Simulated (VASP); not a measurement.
# YSb: cell size and functional, part 2 of 3

Which functional gives which lattice for YSb? The starting structure is a measured crystal structure from the Crystallography Open Database.

VASP 6.6.1.

Results so far: PBEsol 28.66 Å³ an atom; LDA 27.91 Å³ an atom; PBE 29.87 Å³ an atom.

**5. Relaxation with PBEsol + D3(BJ)**

Level of this step: PBEsol with D3(BJ); plane waves and PAW (Sb, Y_sv) (VASP).

D3 with Becke-Johnson damping keeps a finite attraction at short range. This run starts from the cell of an earlier relaxation, which isn't shown; the restart sets up the plane waves anew.

INCAR

```
SYSTEM = YSb
PREC = Accurate
ENCUT = 450
EDIFF = 1E-06
NELM = 100
ISMEAR = 1
SIGMA = 0.1
LREAL = .FALSE.
ALGO = Normal
GGA = PS
IVDW = 12
NBANDS = 14
LORBIT = 11
LWAVE = .FALSE.
LCHARG = .FALSE.
KPAR = 2
IBRION = 2
NSW = 50
ISIF = 3
EDIFFG = -0.01
```

POSCAR

```
YSb
1.0
    0.0000000000      3.0196772476      3.0196772476
    3.0196772476      0.0000000000      3.0196772476
    3.0196772476      3.0196772476      0.0000000000
Sb Y
1 1
Direct
    0.0000000000      0.0000000000      0.0000000000
    0.5000000000      0.5000000000      0.5000000000
```

KPOINTS

```
Automatic mesh
0
Gamma
8 8 8
0 0 0
```

Potentials, in the order of the species: Sb and Y_sv (PBE family, release 64).

Launch:

```bash
mpirun -np 2 vasp_std
```

The program printed:

```text
[banner, memory and clock lines left out]
running    2 mpi-ranks, on    1 nodes
[...]
[... a notice as in an earlier step ...]

 LDA part: xc-table for (Slater+PW92), standard interpolation
 POSCAR, INCAR and KPOINTS ok, starting setup
[...]
entering main loop
       N       E                     dE             d eps       ncg     rms          rms(c)
DAV:   1     0.493355327701E+02    0.49336E+02   -0.65310E+03   820   0.891E+02
DAV:   2    -0.106767312001E+02   -0.60012E+02   -0.56134E+02  1078   0.202E+02
DAV:   3    -0.143908192876E+02   -0.37141E+01   -0.36741E+01  1362   0.367E+01
DAV:   4    -0.144818383214E+02   -0.91019E-01   -0.90997E-01   964   0.532E+00
[...]
DAV:  11    -0.137574590739E+02   -0.93790E-05   -0.95517E-05   954   0.914E-02    0.912E-02
DAV:  12    -0.137574555531E+02    0.35208E-05   -0.54261E-06   920   0.207E-02    0.850E-03
DAV:  13    -0.137574546443E+02    0.90885E-06   -0.18814E-06  1018   0.776E-03
   1 F= -.14708558E+02 E0= -.14708459E+02  d E =-.147086E+02
[...]
reached required accuracy - stopping structural energy minimisation
```

It took 6.6 s on 2 MPI ranks of Intel Xeon 6975P-C (Granite Rapids), shared host; peak memory 0.37 GiB; 12 s of CPU time.

Parts of OUTCAR (step 5):

```text
 Edisp (eV)   -0.95110

  Total      -0.00662    -0.00662    -0.00662     0.00000     0.00000     0.00000
  in kB      -0.19271    -0.19271    -0.19271     0.00000     0.00000     0.00000
  external pressure =       -0.19 kB  Pullay stress =        0.00 kB

 POSITION                                       TOTAL-FORCE (eV/Angst)
 -----------------------------------------------------------------------------------
      0.00000      0.00000      0.00000        -0.000000      0.000000     -0.000000
      3.01968      3.01968      3.01968         0.000000      0.000000      0.000000
 -----------------------------------------------------------------------------------
    total drift:                                0.000000     -0.000000      0.000000

  FREE ENERGIE OF THE ION-ELECTRON SYSTEM (eV)
  ---------------------------------------------------
  free  energy   TOTEN  =       -14.7085575510 eV

  energy  without entropy=      -14.7082630043  energy(sigma->0) =      -14.70845937

[... 2 parts as in an earlier step ...]

[... 2 further parts left out ...]
[key lines of the parts left out:]
E-fermi :   5.5761
```

With PBEsol + D3(BJ) the relaxed cell holds 27.535 Å³ an atom, -5.97 % against the measured cell, with a = 6.039 Å. That is -3.93 % from PBEsol.

**6. Relaxation with r2SCAN**

r2SCAN adds the kinetic-energy density, costs more than a GGA and is run with LASPH.

INCAR, as its differences from that of step 5:

```diff
@@ -9,4 +9,4 @@
 ALGO = Normal
-GGA = PS
-IVDW = 12
+METAGGA = R2SCAN
+LASPH = .TRUE.
 NBANDS = 14
```

POSCAR

```
YSb
1.0
    0.0000000000      3.0822500000      3.0822500000
    3.0822500000      0.0000000000      3.0822500000
    3.0822500000      3.0822500000      0.0000000000
Sb Y
1 1
Direct
    0.0000000000      0.0000000000      0.0000000000
    0.5000000000      0.5000000000      0.5000000000
```

KPOINTS is that of step 5.

Launch:

```bash
mpirun -np 2 vasp_std
```

The program printed:

```text
[banner, memory and clock lines left out]
running    2 mpi-ranks, on    1 nodes
[...]
[... a notice as in an earlier step ...]

 LDA part: xc-table for (None), standard interpolation
 POSCAR, INCAR and KPOINTS ok, starting setup
[...]
entering main loop
       N       E                     dE             d eps       ncg     rms          rms(c)
DAV:   1     0.115474658057E+02    0.11547E+02   -0.66375E+03   820   0.917E+02
DAV:   2    -0.480969816724E+02   -0.59644E+02   -0.56244E+02  1068   0.206E+02
DAV:   3    -0.527393006291E+02   -0.46423E+01   -0.45576E+01  1510   0.382E+01
DAV:   4    -0.528342809024E+02   -0.94980E-01   -0.94929E-01   870   0.583E+00
[...]
DAV:  12    -0.487841182566E+02   -0.36091E-05   -0.16199E-05  1046   0.292E-02    0.225E-02
DAV:  13    -0.487841208649E+02   -0.26083E-05   -0.30163E-06   956   0.154E-02    0.764E-03
DAV:  14    -0.487841206147E+02    0.25026E-06   -0.14996E-07   418   0.257E-03
   1 F= -.48784121E+02 E0= -.48783945E+02  d E =-.487841E+02
[...]
2 F= -.48787192E+02 E0= -.48787048E+02  d E =-.307102E-02
 trial-energy change:   -0.003071  1 .order   -0.002718   -0.021255    0.015818
 step:   0.5872(harm=  0.5733)  dis= 0.00000  next Energy=   -48.790432 (dE=-0.631E-02)
[...]
N       E                     dE             d eps       ncg     rms          rms(c)
DAV:   1    -0.488058827159E+02   -0.18690E-01   -0.35345E-01   992   0.432E+00    0.857E-01
DAV:   2    -0.487953111126E+02    0.10572E-01   -0.43623E-02   986   0.160E+00    0.506E-01
DAV:   3    -0.487899522327E+02    0.53589E-02   -0.27656E-02  1416   0.101E+00    0.590E-01
DAV:   4    -0.487898962189E+02    0.56014E-04   -0.17473E-03  1354   0.302E-01    0.316E-01
DAV:   5    -0.487902115828E+02   -0.31536E-03   -0.10953E-03  1342   0.115E-01    0.355E-02
DAV:   6    -0.487902067166E+02    0.48662E-05   -0.69763E-05   896   0.668E-02    0.450E-02
DAV:   7    -0.487902229067E+02   -0.16190E-04   -0.76625E-06  1430   0.173E-02    0.228E-02
DAV:   8    -0.487902295403E+02   -0.66335E-05   -0.82245E-06   902   0.249E-02    0.927E-03
DAV:   9    -0.487902291246E+02    0.41568E-06   -0.59918E-07   616   0.684E-03
   3 F= -.48790229E+02 E0= -.48790031E+02  d E =-.610851E-02
[...]
reached required accuracy - stopping structural energy minimisation
```

Wall time 66 s (2 MPI ranks); peak memory 0.37 GiB.

OUTCAR, selected parts (step 6):

```text
  Total       -0.0069600     -0.0069600     -0.0069600      0.0000000      0.0000000      0.0000000
  in kB       -0.1860904     -0.1860904     -0.1860904      0.0000000      0.0000000      0.0000000
  external PRESSURE =      -0.1860904 kB  Pullay stress =       0.0000000 kB

 POSITION                                       TOTAL-FORCE (eV/Angst)
 -----------------------------------------------------------------------------------
      0.00000      0.00000      0.00000         0.000000      0.000000      0.000000
      3.10591      3.10591      3.10591        -0.000000     -0.000000     -0.000000
 -----------------------------------------------------------------------------------
    total drift:                                0.000000     -0.000000      0.000000

  FREE ENERGIE OF THE ION-ELECTRON SYSTEM (eV)
  ---------------------------------------------------
  free  energy   TOTEN  =       -48.7902291246 eV

  energy  without entropy=      -48.7896346645  energy(sigma->0) =      -48.79003097

[... 2 parts as in an earlier step ...]

[... 2 further parts left out ...]
[key lines of the parts left out:]
E-fermi :   4.9865
```

With r2SCAN the relaxed cell holds 29.962 Å³ an atom, +2.32 % against the measured cell, with a = 6.212 Å. That is +4.54 % from PBEsol.

**7. Relaxation with r2SCAN + rVV10**

rVV10 adds a nonlocal correlation energy for dispersion.

INCAR, as its differences from that of step 6:

```diff
@@ -10,2 +10,6 @@
 METAGGA = R2SCAN
+LUSE_VDW = .TRUE.
+IVDW_NL = 2
+BPARAM = 11.95
+CPARAM = 0.0093
 LASPH = .TRUE.
```

POSCAR is that of step 6.

KPOINTS is that of step 6.

Launch:

```bash
mpirun -np 2 vasp_std
```

The program printed:

```text
[banner, memory and clock lines left out]
running    2 mpi-ranks, on    1 nodes
[...]
|                                                                             |
|               ----> ADVICE to this user running VASP <----                  |
|                                                                             |
|     You have switched on vdW-DFT.                                           |
|     This routine was written and supplied by Jiri Klimes. We recommend      |
|     that you carefully read and cite the following publications:            |
|       J. Klimes, D.R. Bowler, A. Michelides                                 |
|          J. Phys.: Cond Matt. 22 022201 (2010)                              |
|       J. Klimes, D.R. Bowler, A. Michelides                                 |
|          Phys. Rev. B. 83, 195131 (2011)                                    |
|     and references therein.                                                 |
|                                                                             |

[...]
DAV:   5    -0.484095790394E+02   -0.10949E-03   -0.37827E-04  1326   0.681E-02    0.211E-02
Total rVV10 correction in eV:      0.3789784    20.3187247
Total rVV10 correction in eV:      0.3789784    20.3187247
DAV:   6    -0.484095776611E+02    0.13783E-05   -0.24556E-05   896   0.395E-02    0.258E-02
Total rVV10 correction in eV:      0.3789712    20.3187247
Total rVV10 correction in eV:      0.3789712    20.3187247
DAV:   7    -0.484095844540E+02   -0.67929E-05   -0.21105E-06  1032   0.999E-03    0.130E-02
Total rVV10 correction in eV:      0.3789746    20.3187247
Total rVV10 correction in eV:      0.3789746    20.3187247
DAV:   8    -0.484095877831E+02   -0.33291E-05   -0.27702E-06   914   0.140E-02    0.620E-03
Total rVV10 correction in eV:      0.3789698    20.3187247
Total rVV10 correction in eV:      0.3789698    20.3187247
DAV:   9    -0.484095876411E+02    0.14203E-06   -0.24917E-07   406   0.429E-03
Total rVV10 correction in eV:      0.3789693    20.3187247
Total rVV10 correction in eV:      0.3789693    20.3187247
Total rVV10 correction in eV:      0.3789695    20.3187247
Total rVV10 correction in eV:      0.3789695    20.3187247
   3 F= -.48409588E+02 E0= -.48409405E+02  d E =-.189516E-02
[...]
reached required accuracy - stopping structural energy minimisation
```

Elapsed: 2.3 min, on 2 MPI ranks; peak memory 0.57 GiB; 4.5 min of CPU time.

OUTCAR, selected parts (step 7):

```text
  Total        0.0014337      0.0014337      0.0014337      0.0000000      0.0000000      0.0000000
  in kB        0.0387345      0.0387345      0.0387345      0.0000000      0.0000000      0.0000000
  external PRESSURE =       0.0387345 kB  Pullay stress =       0.0000000 kB

 POSITION                                       TOTAL-FORCE (eV/Angst)
 -----------------------------------------------------------------------------------
      0.00000      0.00000      0.00000         0.000000      0.000000      0.000000
      3.09517      3.09517      3.09517        -0.000000     -0.000000     -0.000000
 -----------------------------------------------------------------------------------
    total drift:                                0.000000     -0.000000      0.000000

  FREE ENERGIE OF THE ION-ELECTRON SYSTEM (eV)
  ---------------------------------------------------
  free  energy   TOTEN  =       -48.4095876411 eV

  energy  without entropy=      -48.4090384631  energy(sigma->0) =      -48.40940458

[... 2 parts as in an earlier step ...]

[... 2 further parts left out ...]
[key lines of the parts left out:]
E-fermi :   5.0433
```

With r2SCAN + rVV10 the relaxed cell holds 29.652 Å³ an atom, +1.26 % against the measured cell, with a = 6.190 Å. That is +3.46 % from PBEsol.

**8. Relaxation with vdW-DF-cx**

vdW-DF-cx takes its exchange from the same plasmon model as its correlation.

INCAR, as its differences from that of step 7:

```diff
@@ -9,7 +9,5 @@
 ALGO = Normal
-METAGGA = R2SCAN
+GGA = CX
+AGGAC = 0
 LUSE_VDW = .TRUE.
-IVDW_NL = 2
-BPARAM = 11.95
-CPARAM = 0.0093
 LASPH = .TRUE.
```

POSCAR is that of step 7.

KPOINTS is that of step 7.

Launch:

```bash
mpirun -np 2 vasp_std
```

The program printed:

```text
[banner, memory and clock lines left out]
running    2 mpi-ranks, on    1 nodes
[...]
[... a notice as in an earlier step ...]

 [... a notice as in an earlier step ...]

 LDA part: xc-table for (Slater+PW92), standard interpolation
 POSCAR, INCAR and KPOINTS ok, starting setup
[...]
entering main loop
       N       E                     dE             d eps       ncg     rms          rms(c)
DAV:   1     0.519555090942E+02    0.51956E+02   -0.64098E+03   820   0.886E+02
DAV:   2    -0.576164663993E+01   -0.57717E+02   -0.54448E+02  1068   0.199E+02
DAV:   3    -0.972484715158E+01   -0.39632E+01   -0.39255E+01  1474   0.361E+01
DAV:   4    -0.978754029178E+01   -0.62693E-01   -0.62674E-01   944   0.476E+00
[...]
DAV:  11    -0.897851928814E+01   -0.29799E-04   -0.99413E-05   988   0.897E-02    0.723E-02
DAV:  12    -0.897851747783E+01    0.18103E-05   -0.52470E-06  1042   0.181E-02    0.246E-02
DAV:  13    -0.897851682127E+01    0.65656E-06   -0.17512E-06   956   0.838E-03
[...]
DAV:   8    -0.897967161574E+01   -0.58895E-05   -0.13213E-05   878   0.352E-02    0.114E-02
DAV:   9    -0.897967152526E+01    0.90480E-07   -0.88791E-07   634   0.963E-03
   2 F= -.89796715E+01 E0= -.89796233E+01  d E =-.115470E-02
 trial-energy change:   -0.001155  1 .order   -0.001127   -0.007596    0.005343
 step:   0.5902(harm=  0.5871)  dis= 0.00000  next Energy=    -8.980764 (dE=-0.225E-02)
[...]
N       E                     dE             d eps       ncg     rms          rms(c)
DAV:   1    -0.898801538413E+01   -0.83438E-02   -0.14332E-01  1166   0.262E+00    0.625E-01
DAV:   2    -0.898253789931E+01    0.54775E-02   -0.16656E-02  1090   0.962E-01    0.366E-01
DAV:   3    -0.898045589716E+01    0.20820E-02   -0.84895E-03  1374   0.520E-01    0.319E-01
DAV:   4    -0.898074707813E+01   -0.29118E-03   -0.45303E-04   938   0.178E-01    0.109E-01
DAV:   5    -0.898076089041E+01   -0.13812E-04   -0.60400E-04  1336   0.110E-01    0.255E-02
DAV:   6    -0.898077296186E+01   -0.12071E-04   -0.27546E-05  1048   0.348E-02    0.121E-02
DAV:   7    -0.898077349862E+01   -0.53675E-06   -0.35714E-06  1072   0.986E-03
   3 F= -.89807735E+01 E0= -.89807144E+01  d E =-.225668E-02
[...]
reached required accuracy - stopping structural energy minimisation
```

Run time: 77 s. Hardware: 2 MPI ranks; peak memory 0.74 GiB.

OUTCAR, selected parts (step 8):

```text
  Total       -0.0106052     -0.0106052     -0.0106052      0.0000000      0.0000000      0.0000000
  in kB       -0.2941836     -0.2941836     -0.2941836      0.0000000      0.0000000      0.0000000
  external PRESSURE =      -0.2941836 kB  Pullay stress =       0.0000000 kB

 POSITION                                       TOTAL-FORCE (eV/Angst)
 -----------------------------------------------------------------------------------
      0.00000      0.00000      0.00000        -0.000000     -0.000000     -0.000000
      3.06803      3.06803      3.06803         0.000000      0.000000      0.000000
 -----------------------------------------------------------------------------------
    total drift:                                0.000000     -0.000000      0.000000

  FREE ENERGIE OF THE ION-ELECTRON SYSTEM (eV)
  ---------------------------------------------------
  free  energy   TOTEN  =        -8.9807734986 eV

  energy  without entropy=       -8.9805960608  energy(sigma->0) =       -8.98071435

[... 2 parts as in an earlier step ...]

[... 2 further parts left out ...]
[key lines of the parts left out:]
E-fermi :   5.2212
```

With vdW-DF-cx the relaxed cell holds 28.879 Å³ an atom, -1.38 % against the measured cell, with a = 6.136 Å. That is +0.76 % from PBEsol.

[end of part 2 of 3]

[Lines on the potential files, build, host, timing and source positions are cut from VASP's logs without a mark.]

[Logs are printed without paths, hosts, clocks, repeated set-up lines and the standing remarks that a program may print on its own settings, such as how far it seeks lower states.]

[Hosts, paths, dates, database ids (printed as entryN), source tags and the programs' standing remarks are cut or masked in the printed files.]
